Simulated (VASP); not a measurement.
# KCrF3 (I4/mcm) in VASP: single point with PBEsol+U

Aim: the single point of KCrF3 with PBEsol+U.

Program: VASP 6.6.1. These are calculated values, not measurements. Logs are shortened: lines on timing, memory, paths and dates and some standing lists are left out, and cuts for length are marked.

## (1) The cell of the first run

Symmetry: I4/mcm, No. 140, tetragonal system. The conventional cell has a = 6.052 Å, b = 6.052 Å, c = 8.022 Å, α = 90.00°, β = 90.00°, γ = 90.00°. K (site symmetry 422) has 12 F at 2.94 to 3.03 Å and 8 Cr at 3.63 Å and 2 K at 4.01 Å within 4.1 Å. Within 2.6 Å of Cr (site symmetry mmm) lie 6 F at 1.99 to 2.29 Å. Within 2.7 Å of F (site symmetry -42m) lie 2 Cr at 2.01 Å. Within 2.6 Å of F (site symmetry m2m) lie 2 Cr at 1.99 to 2.29 Å.

## (2) Single point, PBEsol+U, collinear spin, ferromagnetic start

Input file INCAR:

```
SYSTEM = KCrF3
PREC     = Accurate       ! precision mode
ENCUT    = 600            ! plane-wave cutoff, eV
EDIFF    = 1E-6           ! SCF threshold, eV
ISMEAR   = 0              ! smearing method
SIGMA    = 0.05           ! smearing width, eV
LREAL    = .False.        ! projectors in reciprocal space
LASPH    = .True.         ! aspherical terms in the spheres
NELM     = 200            ! most SCF steps
ALGO     = Normal         ! electronic algorithm
ISIF     = 2              ! what is computed and relaxed
LWAVE    = .False.        ! write WAVECAR
LCHARG   = .False.        ! write CHGCAR
ISPIN    = 2              ! spin polarisation
MAGMOM   = 0 0 4 4 0 0 0 0 0 0 ! initial moments
LORBIT   = 11             ! projections on sites
LMAXMIX  = 4              ! l up to which the mixer works
LDAU     = .True.         ! DFT+U
LDAUTYPE = 2            
LDAUL    = -1 2 -1        ! shell
LDAUU    = 0 6 0          ! U, eV
LDAUJ    = 0 0 0        
LDAUPRINT= 1            
GGA      = PS             ! functional
NBANDS   = 57             ! bands
GGA_COMPAT= .False.
```

Input file KPOINTS:

```
Automatic mesh
0
Gamma
  5 5 5
  0 0 0
```

Input file POSCAR:

```
KCrF3
1.0
   -3.0261497100      3.0261497100      4.0109796200
    3.0261497100     -3.0261497100      4.0109796200
    3.0261497100      3.0261497100     -4.0109796200
K Cr F
2 2 6
Direct
    0.2500000000      0.2500000000      0.0000000000
    0.7500000000      0.7500000000      0.0000000000
    0.5000000000      0.0000000000      0.5000000000
    0.0000000000      0.5000000000      0.5000000000
    0.7500000000      0.2500000000      0.5000000000
    0.2500000000      0.7500000000      0.5000000000
    0.7320000000      0.2320000000      0.9640000000
    0.2320000000      0.2680000000      0.5000000000
    0.2680000000      0.7680000000      0.0360000000
    0.7680000000      0.7320000000      0.5000000000
```

Potentials or basis: VASP PAW PBE potentials, release 64 (K_sv, Cr_pv, F).

Run with:

```console
cat potpaw_PBE.64/K_sv/POTCAR potpaw_PBE.64/Cr_pv/POTCAR potpaw_PBE.64/F/POTCAR > POTCAR
mpirun -np 1 vasp_std > vasp.out
```

OUTCAR:

```text
SYSTEM = KCrF3
   PREC = Accurate
   ENCUT = 600
   EDIFF = 1E-6
   ISMEAR = 0
   LREAL = .False.
   LASPH = .True.
   NELM = 200
   ISIF = 2
   ISPIN = 2
   LORBIT = 11
   GGA = PS

 ion  position               nearest neighbor table
   1  0.250  0.250  0.000-
   2  0.750  0.750  0.000-
   3  0.500  0.000  0.500-   7 1.99   9 1.99   5 2.01   6 2.01   8 2.29  10 2.29
   4  0.000  0.500  0.500-   8 1.99  10 1.99   5 2.01   6 2.01   9 2.29   7 2.29
   5  0.750  0.250  0.500-   3 2.01   4 2.01
   6  0.250  0.750  0.500-   3 2.01   4 2.01
   7  0.732  0.232  0.964-   3 1.99   4 2.29
   8  0.232  0.268  0.500-   4 1.99   3 2.29
   9  0.268  0.768  0.036-   3 1.99   4 2.29
  10  0.768  0.732  0.500-   4 1.99   3 2.29

  LATTYP: Found a body centered tetragonal cell.
 ALAT       =     6.0522994200
 C/A-ratio  =     1.3254399169

  Lattice vectors:

 A1 = (  -3.0261497100,   3.0261497100,   4.0109796200)
 A2 = (   3.0261497100,  -3.0261497100,   4.0109796200)
 A3 = (   3.0261497100,   3.0261497100,  -4.0109796200)

Analysis of symmetry for initial positions (statically):
=====================================================================
 Subroutine PRICEL returns:
 Original cell was already a primitive cell.

 Routine SETGRP: Setting up the symmetry group for a
 body centered tetragonal supercell.

 Subroutine GETGRP returns: Found 16 space group operations
 (whereof  8 operations were pure point group operations)
 out of a pool of 16 trial point group operations.

The static configuration has the point symmetry C_4h.
 The point group associated with its full space group is D_4h.

Analysis of symmetry for dynamics (positions and initial velocities):
=====================================================================
 Subroutine PRICEL returns:
 Original cell was already a primitive cell.

 Routine SETGRP: Setting up the symmetry group for a
 body centered tetragonal supercell.

 Subroutine GETGRP returns: Found 16 space group operations
 (whereof  8 operations were pure point group operations)
 out of a pool of 16 trial point group operations.

The dynamic configuration has the point symmetry C_4h.
 The point group associated with its full space group is D_4h.

Analysis of structural, dynamic, and magnetic symmetry:
=====================================================================
 Subroutine PRICEL returns:
 Original cell was already a primitive cell.

 Routine SETGRP: Setting up the symmetry group for a
 body centered tetragonal supercell.

 Subroutine GETGRP returns: Found 16 space group operations
 (whereof  8 operations were pure point group operations)
 out of a pool of 16 trial point group operations.

The overall configuration has the point symmetry C_4h.
 The point group associated with its full space group is D_4h.

 Subroutine INISYM returns: Found 16 space group operations
 (whereof  8 operations are pure point group operations),
 and found     1 'primitive' translations

----------------------------------------------------------------------------------------

                                     Primitive cell

  volume of cell :     146.9235

  direct lattice vectors                    reciprocal lattice vectors
    -3.026149710  3.026149710  4.010979620     0.000000000  0.165226459  0.124657826
     3.026149710 -3.026149710  4.010979620     0.165226459  0.000000000  0.124657826
     3.026149710  3.026149710 -4.010979620     0.165226459  0.165226459  0.000000000

  length of vectors
     5.865417432  5.865417432  5.865417432     0.206976705  0.206976705  0.233665499

  position of ions in fractional coordinates (direct lattice)
     0.250000000  0.250000000  0.000000000
     0.750000000  0.750000000  0.000000000
     0.500000000  0.000000000  0.500000000
     0.000000000  0.500000000  0.500000000
     0.750000000  0.250000000  0.500000000
[... 157 lines left out ...]

atom =   4  type =  2  l = 2

 onsite density matrix

spin component  1

  0.7044  0.0000 -0.3828  0.0000  0.0000
  0.0000  0.9533 -0.0000 -0.0063  0.0000
 -0.3828 -0.0000  0.4124 -0.0000  0.0000
  0.0000 -0.0063 -0.0000  0.9533 -0.0000
  0.0000  0.0000  0.0000 -0.0000  0.9491

spin component  2

  0.0648 -0.0000  0.0267  0.0000 -0.0000
 -0.0000  0.0186  0.0000 -0.0048 -0.0000
  0.0267  0.0000  0.0850 -0.0000 -0.0000
  0.0000 -0.0048 -0.0000  0.0186  0.0000
 -0.0000 -0.0000 -0.0000  0.0000  0.0162

 occupancies and eigenvectors

  o =  0.0138  v =  0.0000  0.0000  0.0000  0.0000  0.0000 -0.0000  0.7071 -0.0000  0.7071  0.0000      0.0000  0.0000  0.0000  0.0000  0.0000  0.0000  0.0000  0.0000  0.0000  0.0000
  o =  0.0162  v =  0.0000  0.0000  0.0000  0.0000  0.0000  0.0000  0.0000 -0.0000  0.0000 -1.0000      0.0000  0.0000  0.0000  0.0000  0.0000  0.0000  0.0000  0.0000  0.0000  0.0000
  o =  0.0234  v =  0.0000  0.0000  0.0000  0.0000  0.0000  0.0000  0.7071 -0.0000 -0.7071 -0.0000      0.0000  0.0000  0.0000  0.0000  0.0000  0.0000  0.0000  0.0000  0.0000  0.0000
  o =  0.0464  v =  0.0000  0.0000  0.0000  0.0000  0.0000  0.8226 -0.0000 -0.5686  0.0000  0.0000      0.0000  0.0000  0.0000  0.0000  0.0000  0.0000  0.0000  0.0000  0.0000  0.0000
  o =  0.1035  v =  0.0000  0.0000  0.0000  0.0000  0.0000 -0.5686 -0.0000 -0.8226 -0.0000  0.0000      0.0000  0.0000  0.0000  0.0000  0.0000  0.0000  0.0000  0.0000  0.0000  0.0000
  o =  0.1487  v = -0.5673  0.0000 -0.8235  0.0000  0.0000  0.0000  0.0000  0.0000  0.0000  0.0000      0.0000  0.0000  0.0000  0.0000  0.0000  0.0000  0.0000  0.0000  0.0000  0.0000
  o =  0.9470  v =  0.0000  0.7071  0.0000  0.7071  0.0000  0.0000  0.0000  0.0000  0.0000  0.0000      0.0000  0.0000  0.0000  0.0000  0.0000  0.0000  0.0000  0.0000  0.0000  0.0000
  o =  0.9491  v =  0.0000  0.0000 -0.0000  0.0000 -1.0000  0.0000  0.0000  0.0000  0.0000  0.0000      0.0000  0.0000  0.0000  0.0000  0.0000  0.0000  0.0000  0.0000  0.0000  0.0000
  o =  0.9596  v =  0.0000 -0.7071  0.0000  0.7071  0.0000  0.0000  0.0000  0.0000  0.0000  0.0000      0.0000  0.0000  0.0000  0.0000  0.0000  0.0000  0.0000  0.0000  0.0000  0.0000
  o =  0.9681  v = -0.8235  0.0000  0.5673 -0.0000 -0.0000  0.0000  0.0000  0.0000  0.0000  0.0000      0.0000  0.0000  0.0000  0.0000  0.0000  0.0000  0.0000  0.0000  0.0000  0.0000

 number of electron      84.0000007 magnetization       7.9999995

 Free energy of the ion-electron system (eV)
  ---------------------------------------------------
  ext. energy  EPLUGINS =         0.00000000
  ---------------------------------------------------
  free energy    TOTEN  =       -55.14655268 eV

  energy without entropy =      -55.14655268  energy(sigma->0) =      -55.14655268

 E-fermi :   2.1275     XC(G=0):  -9.6546

 val. band max:        1.8746673233   @ k =  -0.4000  -0.4000   0.4000
 cond. band min:       4.6395591394   @ k =   0.0000   0.0000   0.0000
 fundamental gap:      2.7648918161
 Fermi energy:         2.1275046467

 spin component 1

 k-point     1 :       0.0000    0.0000    0.0000
  band No.  band energies     occupation
      1     -41.0538      1.00000
      2     -41.0538      1.00000
      3     -40.9720      1.00000
      4     -40.9570      1.00000
      5     -40.3793      1.00000
      6     -40.3793      1.00000
[... 1015 lines left out ...]
     53       9.1661      0.00000
     54       9.2827      0.00000
 Fermi energy:         2.1275046467

 spin component 2

 k-point     1 :       0.0000    0.0000    0.0000
  band No.  band energies     occupation
      1     -37.5844      1.00000
      2     -37.5844      1.00000
      3     -37.3361      1.00000
      4     -37.3108      1.00000
      5     -36.1245      1.00000
      6     -36.1245      1.00000
[... 1015 lines left out ...]
     53       9.6804      0.00000
     54       9.6804      0.00000
 [bands above 54 left out]

------------------------ aborting loop because EDIFF is reached ----------------------------------------

  FORCE on cell =-STRESS in cart. coord.  units (eV):
  Direction    XX          YY          ZZ          XY          YZ          ZX
  --------------------------------------------------------------------------------------
  -------------------------------------------------------------------------------------
  Total        0.8967119      0.8967119      2.7496731      0.0000000      0.0000000     -0.0000000
  in kB        9.7785005      9.7785005     29.9847465      0.0000000      0.0000000     -0.0000000
  external PRESSURE =      16.5139158 kB  Pullay stress =       0.0000000 kB

 VOLUME and BASIS-vectors are now :
 -----------------------------------------------------------------------------
  energy-cutoff  :      600.00
  volume of cell :      146.92
      direct lattice vectors                 reciprocal lattice vectors
    -3.026149710  3.026149710  4.010979620     0.000000000  0.165226459  0.124657826
     3.026149710 -3.026149710  4.010979620     0.165226459  0.000000000  0.124657826
     3.026149710  3.026149710 -4.010979620     0.165226459  0.165226459  0.000000000

 POSITION                                       TOTAL-FORCE (eV/Angst)
 -----------------------------------------------------------------------------------
      0.00000      0.00000      2.00549         0.000000      0.000000     -0.000000
      0.00000      0.00000      6.01647         0.000000     -0.000000     -0.000000
      0.00000      3.02615      0.00000        -0.000000      0.000000     -0.000000
      3.02615      0.00000      0.00000        -0.000000     -0.000000     -0.000000
      0.00000      3.02615      2.00549         0.000000      0.000000     -0.000000
      3.02615      0.00000      2.00549        -0.000000     -0.000000     -0.000000
      1.40413      4.43028      0.00000         0.239734      0.239734     -0.000000
      1.62202      1.40413      0.00000        -0.239734      0.239734      0.000000
      1.62202     -1.40413      4.01098        -0.239734     -0.239734      0.000000
      1.40413      1.62202      4.01098         0.239734     -0.239734     -0.000000
 -----------------------------------------------------------------------------------
    total drift:                               -0.000000      0.000000      0.000000

  FREE ENERGIE OF THE ION-ELECTRON SYSTEM (eV)
  ---------------------------------------------------
  free  energy   TOTEN  =       -55.1465526833 eV

  energy  without entropy=      -55.1465526833  energy(sigma->0) =      -55.14655268

 total charge

# of ion       s       p       d       tot
------------------------------------------
    1        1.951   5.570   0.019   7.540
    2        1.951   5.570   0.019   7.540
    3        0.204   6.190   4.151  10.545
    4        0.204   6.190   4.151  10.545
    5        1.724   4.385   0.000   6.109
    6        1.724   4.385   0.000   6.109
    7        1.725   4.363   0.000   6.089
    8        1.725   4.363   0.000   6.089
    9        1.725   4.363   0.000   6.089
   10        1.725   4.363   0.000   6.089
--------------------------------------------------
tot         14.659  49.743   8.340  72.742

 magnetization (x)

# of ion       s       p       d       tot
------------------------------------------
    1       -0.000   0.000   0.000   0.001
    2       -0.000   0.000   0.000   0.001
    3        0.049   0.022   3.757   3.828
    4        0.049   0.022   3.757   3.828
    5       -0.001   0.001   0.000  -0.000
    6       -0.001   0.001   0.000  -0.000
    7        0.003   0.009   0.000   0.012
    8        0.003   0.009   0.000   0.012
    9        0.003   0.009   0.000   0.012
   10        0.003   0.009   0.000   0.012
--------------------------------------------------
tot          0.106   0.082   7.515   7.703
```

It took 18 min on 1 thread of Intel Xeon 8259CL, shared host; peak memory 0.57 GiB.

What came out:

- Free energy: -55.1466 eV
- Pressure: 1.7 GPa
- Largest force: 0.339 eV/Å
- Band gap on the k mesh: 2.76 eV (least direct gap 3.17 eV)
- Net moment: 8.00 μB per cell
- Site moments: K +0.00; Cr +3.83; F -0.00, +0.01 (each value once) μB
- Valence electrons inside the program's atomic spheres: K 7.54; Cr 10.54; F 6.11, 6.09 (each value once)

Forces on the atoms (eV/Å):
```
K    0.000  0.000  0.000
K    0.000  0.000  0.000
Cr   0.000  0.000  0.000
Cr   0.000  0.000  0.000
F    0.000  0.000  0.000
F    0.000  0.000  0.000
F    0.240  0.240  0.000
F   -0.240  0.240  0.000
F   -0.240 -0.240  0.000
F    0.240 -0.240  0.000
```

Levels at points of the mesh, in eV from the valence-band top:
Spin up:
```tsv
k point	band 44	band 45	band 46	band 47	band 48	band 49
(0.00, 0.00, 0.00)	-1.20	-1.10	-0.40	2.76	4.11	4.87
```
Spin down:
| k point | band 35 | band 36 | band 37 | band 38 | band 39 | band 40 | band 41 | band 42 |
| --- | --- | --- | --- | --- | --- | --- | --- | --- |
| (0.00, 0.00, 0.00) | -3.84 | -3.56 | -3.56 | -3.54 | 3.10 | 5.78 | 5.78 | 5.81 |

Eigenvalues of the final occupation matrices:
```csv
site,spin,trace,eigenvalues
site 3 d,1,3.97,0.15 0.95 0.95 0.96 0.97
site 3 d,2,0.20,0.01 0.02 0.02 0.05 0.10
site 4 d,1,3.97,0.15 0.95 0.95 0.96 0.97
site 4 d,2,0.20,0.01 0.02 0.02 0.05 0.10
```

Caveat: the PAW data sets were made with another functional, which shifts forces and pressure a little; the run started ferromagnetic, and an antiferromagnetic order may lie lower in energy. The state reached can hang on the start; a lower one may exist.
